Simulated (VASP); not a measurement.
# CrMoO4 (Cmmm) in VASP: single point with LDA

Aim: the single point of CrMoO4 with LDA.

Everything below comes from runs of VASP 6.6.1. Logs are shortened: lines on timing, memory, paths and dates and some standing lists are left out, and cuts for length are marked.

## 1. The structure

The structure is orthorhombic, space group Cmmm (No. 65). Conventional cell: a = 6.445 Å, b = 6.665 Å, c = 2.912 Å, α = 90.00°, β = 90.00°, γ = 90.00°. Around Cr (site symmetry mmm) lie 6 O at 1.96 Å. Around Mo (site symmetry mmm) lie 6 O at 1.91 to 2.00 Å. Around O (site symmetry 2mm) lie 1 Mo at 1.91 Å and 2 Cr at 1.96 Å. Around O (site symmetry m2m) lie 1 Cr at 1.96 Å and 2 Mo at 2.00 Å.

The cell comes from a database or a generator and needn't be the stable form of this composition.

## 2. Single point, LDA, collinear spin, typed start

INCAR

```
SYSTEM = CrMoO4
PREC = Accurate
ENCUT = 520
EDIFF = 1E-6
ISMEAR = -1
SIGMA = 0.05
LREAL = .FALSE.
LASPH = .TRUE.
NELM = 150
ALGO = Normal
ISIF = 2
LWAVE = .FALSE.
LCHARG = .TRUE.
ISPIN = 2
MAGMOM = 2.1 -2.1 0 0 0 0 0 0 0 0 0 0
LORBIT = 11
LMAXMIX = 4
LVHAR = .TRUE.
NBANDS = 66
KPAR = 4
```

KPOINTS

```
Automatic mesh
0
G
  5 5 10
  0 0 0
```

POSCAR

```
CrMoO4
1.0
    3.2227301523     -3.3324536903      0.0000000000
    6.4454603046      6.6649073806      0.0000000000
    3.2227301523      3.3324536903      2.9124478900
Cr Mo O
2 2 8
Direct
    0.0000000000      0.0000000000      0.0000000000
    0.0000000000      0.5000000000      0.0000000000
    0.5000000000      0.0000000000      0.5000000000
    0.5000000000      0.5000000000      0.5000000000
    0.2041477900      0.8520738950      0.5000000000
    0.2041477900      0.3520738950      0.5000000000
    0.7958522100      0.1479261050      0.5000000000
    0.7958522100      0.6479261050      0.5000000000
    0.2947929800      0.3526035100      0.0000000000
    0.2947929800      0.8526035100      0.0000000000
    0.7052070200      0.1473964900      0.0000000000
    0.7052070200      0.6473964900      0.0000000000
```

Potentials or basis: VASP PAW LDA potentials, release 64 (Cr_pv, Mo_sv, O).

Launch:

```console
$ cat potpaw_LDA.64/Cr_pv/POTCAR potpaw_LDA.64/Mo_sv/POTCAR potpaw_LDA.64/O/POTCAR > POTCAR
$ mpirun -np 4 vasp_std > vasp.out
```

OUTCAR:

```text
SYSTEM = CrMoO4
   PREC = Accurate
   ENCUT = 520
   EDIFF = 1E-6
   ISMEAR = -1
   LREAL = .FALSE.
   LASPH = .TRUE.
   NELM = 150
   ISIF = 2
   ISPIN = 2
   LORBIT = 11

 ion  position               nearest neighbor table
   1  0.000  0.000  0.000-   5 1.96   8 1.96   6 1.96   7 1.96  10 1.96  11 1.96   2 2.91   2 2.91

   2  0.000  0.500  0.000-   6 1.96   7 1.96   5 1.96   8 1.96   9 1.96  12 1.96   1 2.91   1 2.91

   3  0.500  0.000  0.500-   5 1.91   7 1.91  10 2.00  12 2.00   9 2.00  11 2.00   4 2.91   4 2.91

   4  0.500  0.500  0.500-   6 1.91   8 1.91   9 2.00  11 2.00  10 2.00  12 2.00   3 2.91   3 2.91

   5  0.204  0.852  0.500-   3 1.91   2 1.96   1 1.96
   6  0.204  0.352  0.500-   4 1.91   1 1.96   2 1.96
   7  0.796  0.148  0.500-   3 1.91   1 1.96   2 1.96
   8  0.796  0.648  0.500-   4 1.91   2 1.96   1 1.96
   9  0.295  0.353  0.000-   2 1.96   3 2.00   4 2.00
  10  0.295  0.853  0.000-   1 1.96   4 2.00   3 2.00
  11  0.705  0.147  0.000-   1 1.96   3 2.00   4 2.00
  12  0.705  0.647  0.000-   2 1.96   4 2.00   3 2.00

  LATTYP: Found a base centered monoclinic cell.
 ALAT       =     9.2717284759
 B/A-ratio  =     0.6282427052
 C/A-ratio  =     0.5000000000
 COS(beta)  =    -0.0334674991

  Lattice vectors:

 A1 = (   3.2227301523,   3.3324536903,  -2.9124478900)
 A2 = (   3.2227301523,   3.3324536903,   2.9124478900)
 A3 = (   3.2227301523,  -3.3324536903,   0.0000000000)

Analysis of symmetry for initial positions (statically):
=====================================================================
 Subroutine PRICEL returns following result:

  LATTYP: Found a base centered orthorhombic cell.
 ALAT       =     6.4454603046
 B/A-ratio  =     1.0340467656
 C/A-ratio  =     0.4518603408
[... 12 lines left out ...]
 Subroutine GETGRP returns: Found  4 space group operations
 (whereof  4 operations were pure point group operations)
 out of a pool of  4 trial point group operations.

The static configuration has the point symmetry C_2h.

Analysis of symmetry for dynamics (positions and initial velocities):
=====================================================================
 Subroutine PRICEL returns following result:

  LATTYP: Found a base centered orthorhombic cell.
 ALAT       =     6.4454603046
 B/A-ratio  =     1.0340467656
 C/A-ratio  =     0.4518603408
[... 12 lines left out ...]
 Subroutine GETGRP returns: Found  4 space group operations
 (whereof  4 operations were pure point group operations)
 out of a pool of  4 trial point group operations.

The dynamic configuration has the point symmetry C_2h.

Analysis of structural, dynamic, and magnetic symmetry:
=====================================================================
 Subroutine PRICEL returns following result:

  LATTYP: Found a base centered orthorhombic cell.
 ALAT       =     6.4454603046
 B/A-ratio  =     1.0340467656
 C/A-ratio  =     0.4518603408
[... 12 lines left out ...]
 Subroutine GETGRP returns: Found  4 space group operations
 (whereof  4 operations were pure point group operations)
 out of a pool of  4 trial point group operations.

The overall configuration has the point symmetry C_2h.

 Subroutine INISYM returns: Found  4 space group operations
 (whereof  4 operations are pure point group operations),
 and found     2 'primitive' translations

----------------------------------------------------------------------------------------

                                     Primitive cell

  volume of cell :      62.5570

  direct lattice vectors                    reciprocal lattice vectors
     3.222730152  3.332453690  0.000000000     0.155147957  0.150039594  0.000000000
     3.222730152 -3.332453690  0.000000000     0.155147957 -0.150039594  0.000000000
     0.000000000  0.000000000 -2.912447890     0.000000000  0.000000000 -0.343353783

  length of vectors
     4.635864238  4.635864238  2.912447890     0.215830416  0.215830416  0.343353783

  position of ions in fractional coordinates (direct lattice)
     0.000000000  0.000000000  0.000000000
     0.500000000  0.500000000  0.500000000
     0.204147790  0.204147790  0.500000000
     0.795852210  0.795852210  0.500000000
     0.705207020  0.294792980  0.000000000
     0.294792980  0.705207020  0.000000000

  ion indices of the primitive-cell ions
   primitive index   ion index
                 1           1
                 2           3
                 3           5
                 4           7
                 5          10
                 6          11
[... 76 lines left out ...]
   IBRION =     -1    ionic relax: 0-MD 1-quasi-New 2-CG
   NFREE  =      0    steps in history (QN), initial steepest desc. (CG)
   ISIF   =      2    stress and relaxation
   ISYM   =      2    0-nonsym 1-usesym 2-fastsym
   POTIM  = 0.5000    time-step for ionic-motion
   TEBEG  =    0.0;   TEEND  =   0.0 temperature during run
   PSTRESS=    0.0 pullay stress
   NELECT =     100.0000    total number of electrons
   NUPDOWN=      -1.0000    fix difference up-down
   EMIN   =  10.00;   EMAX   =-10.00  energy-range for DOS
   EFERMI =   0.00;   METHOD = LEGACY
   ISMEAR =    -1;   SIGMA  =   0.05  broadening in eV -4-tet -1-fermi 0-gaus
   EFERMI_NEDOS =   21; number of points for ismear=-14 and -15
   IALGO  =     38    algorithm
   IMIX   =      4    mixing-type and parameters
     AMIX     =   0.40;   BMIX     =  1.00
     AMIX_MAG =   1.60;   BMIX_MAG =  1.00
  volume/ion in A,a.u.               =      10.43        70.36
  Fermi-wavevector in a.u.,A,eV,Ry     =   1.519286  2.871033 31.405359  2.308229
  Thomas-Fermi vector in A             =   2.628292
   LORBIT       =     11    0 simple, 1 ext, 2 COOP (PROOUT), +10 PAW based schemes
   GGA     = CA    functional components
   LHFCALC =     F    Hartree Fock is set to
   AEXX    =    0.0000 exact exchange contribution
   IVDW    =     0    specifies the selected vdW correction
   LEPSILON=     F    determine dielectric tensor
   LRPA    =     F    only Hartree local field effects (RPA)
 spin polarized calculation
  energy-cutoff  :      520.00
  volume of cell :      125.11
 maximum number of plane-waves:      3392
   NGX = 17   NGY = 35   NGZ = 21

 number of electron     100.0000000 magnetization       0.0000000

 number of electron      99.9999979 magnetization       0.0000000

 number of electron      99.9999979 magnetization      -0.0000000

 Free energy of the ion-electron system (eV)
  ---------------------------------------------------
  ext. energy  EPLUGINS =         0.00000000
  ---------------------------------------------------
  free energy    TOTEN  =      -113.80499381 eV

  energy without entropy =     -113.73044570  energy(sigma->0) =     -113.76771975

 E-fermi :   6.6104     XC(G=0): -12.3010

 val. band max:        6.6094087216   @ k =   0.4000  -0.2000   0.3000
 cond. band min:       6.6108448972   @ k =   0.0000  -0.4000   0.2000
 fundamental gap:      0.0014361756
 Fermi energy:         6.6103938085

 spin component 1

 k-point     1 :       0.0000    0.0000    0.0000
  band No.  band energies     occupation
      1     -55.6197      1.00000
      2     -55.5568      1.00000
      3     -37.1706      1.00000
      4     -37.1102      1.00000
      5     -36.9587      1.00000
      6     -36.9315      1.00000
[... 1549 lines left out ...]
     61       9.3035      0.00000
     62       9.3922      0.00000

 [... further k-points ...]

 spin component 2

 k-point     1 :       0.0000    0.0000    0.0000
  band No.  band energies     occupation
      1     -55.6197      1.00000
      2     -55.5568      1.00000
      3     -37.1706      1.00000
      4     -37.1102      1.00000
      5     -36.9587      1.00000
      6     -36.9315      1.00000
[... 1549 lines left out ...]
     61       9.3035      0.00000
     62       9.3922      0.00000

 [... further k-points ...]

 [bands above 62 left out]

------------------------ aborting loop because EDIFF is reached ----------------------------------------

  FORCE on cell =-STRESS in cart. coord.  units (eV):
  Direction    XX          YY          ZZ          XY          YZ          ZX
  --------------------------------------------------------------------------------------
  -------------------------------------------------------------------------------------
  Total       -2.5502189    -10.7846222    -18.5799452     -0.0220575      0.0000000      0.0000000
  in kB      -32.6574163   -138.1049670   -237.9297738     -0.2824623      0.0000000      0.0000000
  external PRESSURE =    -136.2307190 kB  Pullay stress =       0.0000000 kB

 VOLUME and BASIS-vectors are now :
 -----------------------------------------------------------------------------
  energy-cutoff  :      520.00
  volume of cell :      125.11
      direct lattice vectors                 reciprocal lattice vectors
     3.222730152 -3.332453690  0.000000000     0.155147957 -0.150039594  0.000000000
     6.445460305  6.664907381  0.000000000     0.077573979  0.075019797 -0.171676891
     3.222730152  3.332453690  2.912447890     0.000000000  0.000000000  0.343353783

 POSITION                                       TOTAL-FORCE (eV/Angst)
 -----------------------------------------------------------------------------------
      0.00000      0.00000      0.00000        -0.000000     -0.000000     -0.000000
      3.22273      3.33245      0.00000        -0.000000     -0.000000     -0.000000
      3.22273      0.00000      1.45622        -0.000000     -0.000000      0.000000
      6.44546      3.33245      1.45622        -0.000000     -0.000000      0.000000
      7.76129      6.66491      1.45622        -1.123398      0.004757      0.000000
      4.53856      3.33245      1.45622        -1.123398      0.004757      0.000000
      5.12963      0.00000      1.45622         1.123398     -0.004757     -0.000000
      8.35236      3.33245      1.45622         1.123398     -0.004757      0.000000
      3.22273      1.36769      0.00000        -0.003600      0.966089     -0.000000
      6.44546      4.70014      0.00000        -0.003600      0.966089      0.000000
      3.22273     -1.36769      0.00000         0.003600     -0.966089     -0.000000
      6.44546      1.96477      0.00000         0.003600     -0.966089      0.000000
 -----------------------------------------------------------------------------------
    total drift:                                0.000000      0.000000      0.000000

  FREE ENERGIE OF THE ION-ELECTRON SYSTEM (eV)
  ---------------------------------------------------
  free  energy   TOTEN  =      -113.8049938051 eV

  energy  without entropy=     -113.7304457024  energy(sigma->0) =     -113.76771975

 total charge

# of ion       s       p       d       tot
------------------------------------------
    1        0.313   6.367   4.069  10.750
    2        0.313   6.367   4.069  10.750
    3        2.348   6.322   3.730  12.400
    4        2.348   6.322   3.730  12.400
    5        1.558   3.454   0.000   5.012
    6        1.558   3.454   0.000   5.012
    7        1.558   3.454   0.000   5.012
    8        1.558   3.454   0.000   5.012
    9        1.556   3.447   0.000   5.003
   10        1.556   3.447   0.000   5.003
   11        1.556   3.447   0.000   5.003
   12        1.556   3.447   0.000   5.003
--------------------------------------------------
tot         17.777  52.984  15.597  86.358

 magnetization (x)

# of ion       s       p       d       tot
------------------------------------------
    1        0.007   0.002   0.149   0.158
    2       -0.007  -0.002  -0.149  -0.158
    3        0.000   0.000   0.000   0.000
    4        0.000   0.000   0.000   0.000
    5        0.000   0.000   0.000   0.000
    6        0.000   0.000   0.000   0.000
    7        0.000   0.000   0.000   0.000
    8        0.000   0.000   0.000   0.000
    9        0.000  -0.004   0.000  -0.004
   10       -0.000   0.004   0.000   0.004
   11       -0.000   0.004   0.000   0.004
   12        0.000  -0.004   0.000  -0.004
--------------------------------------------------
tot          0.000   0.000   0.000   0.000
```

Run time: 5.8 min. Hardware: 4 MPI ranks of Intel Xeon 6975P-C (Granite Rapids), shared host; peak memory 0.9 GiB.

Results:

| Item | Value |
| --- | --- |
| Free energy | -113.8050 eV |
| Pressure | -13.6 GPa |
| Largest force | 1.123 eV/Å |
| Band gap on the k mesh | none (metal or under the smearing width) |
| Net moment | 0.00 μB per cell |
| Site moments | Cr +0.16, -0.16; Mo +0.00; O +0.00, -0.00 μB |
| Valence electrons inside the program's atomic spheres | Cr 10.75; Mo 12.40; O 5.01, 5.00 |

Forces in eV/Å, atoms in the order of the input:
```
Cr   0.000  0.000  0.000
Cr   0.000  0.000  0.000
Mo   0.000  0.000  0.000
Mo   0.000  0.000  0.000
O   -1.123  0.005  0.000
O   -1.123  0.005  0.000
O    1.123 -0.005  0.000
O    1.123 -0.005  0.000
O   -0.004  0.966  0.000
O   -0.004  0.966  0.000
O    0.004 -0.966  0.000
O    0.004 -0.966  0.000
```

Caveat: semilocal functionals often make such compounds metallic where correlation or magnetic order opens a gap, which also shifts bond lengths; forces of over 1 eV/Å show positions far from the minimum, so gaps and moduli don't describe the material at rest.
